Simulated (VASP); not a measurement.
The system is SrMg3.

```xyz
4
Lattice="3.4819 0.0000 0.0000 0.0000 5.4448 0.0000 0.0000 0.0000 6.3034" Properties=species:S:1:pos:R:3 pbc="T T T"
Sr    1.7410    0.0000    1.0195
Mg    1.7410    2.7224    5.0966
Mg    0.0000    2.7224    2.3536
Mg    0.0000    0.0000    4.1371
```

The cell comes from a database or a generator and needn't be the stable form of this composition.

* Program: VASP 6.6.1
* Task: relaxation of cell and atoms
* Functional: PBE
* Potentials or basis: VASP PAW PBE potentials, release 64 (Sr_sv, Mg)
* Cutoff: 600 eV
* k mesh: 6 × 4 × 3
* Occupations: fermi-dirac, width 0.05 eV
* Spin: no spin polarisation

At the start: pressure 0.2 GPa; volume 29.88 Å³/atom.

**Question.** Where does the relaxation end?

**Answer.** Over 14 steps the energy falls by 9.1 meV/atom and the volume is 30.54 Å³/atom (+2.2 %); space group Pmm2 (No. 25, to 0.05 Å).

Step by step:
| step | energy change (eV) | largest force (eV/Å) | pressure (GPa) | volume (Å³) |
| --- | --- | --- | --- | --- |
| 1 | 0.0000 | 0.0878 | 0.19 | 119.50 |
| 2 | -0.0107 | 0.0751 | 0.11 | 120.12 |
| 3 | -0.0267 | 0.1263 | -0.11 | 121.88 |
| 4 | -0.0267 | 0.1313 | -0.12 | 121.98 |
| 5 | -0.0290 | 0.1181 | 0.00 | 121.46 |
| 6 | -0.0307 | 0.0905 | 0.26 | 120.43 |
| 7 | -0.0323 | 0.0753 | 0.22 | 120.74 |
| 8 | -0.0351 | 0.0519 | 0.09 | 121.68 |
| 9 | -0.0324 | 0.1125 | -0.14 | 123.57 |
| 10 | -0.0354 | 0.0569 | 0.03 | 122.18 |
| 11 | -0.0358 | 0.0414 | 0.00 | 122.31 |
| 12 | -0.0361 | 0.0131 | -0.10 | 122.70 |
| 13 | -0.0362 | 0.0100 | -0.08 | 122.61 |
| 14 | -0.0363 | 0.0080 | 0.01 | 122.17 |

Final structure:
```xyz
4
Lattice="3.6799 0.0000 0.0000 0.0000 5.2880 0.0000 0.0000 0.0000 6.2784" Properties=species:S:1:pos:R:3 pbc="T T T"
Sr    1.8399    0.0000    1.0341
Mg    1.8399    2.6440    4.9845
Mg    0.0000    2.6440    2.3868
Mg    0.0000    0.0000    4.1513
```

The PBE cell relaxation behind this (4 atoms in its input) took 13 min on one MPI rank of Intel Xeon Platinum 8259CL (Skylake/Cascade Lake). The command was `mpirun -np 1 vasp_std > vasp.out`. The host was shared, so the time is rough.
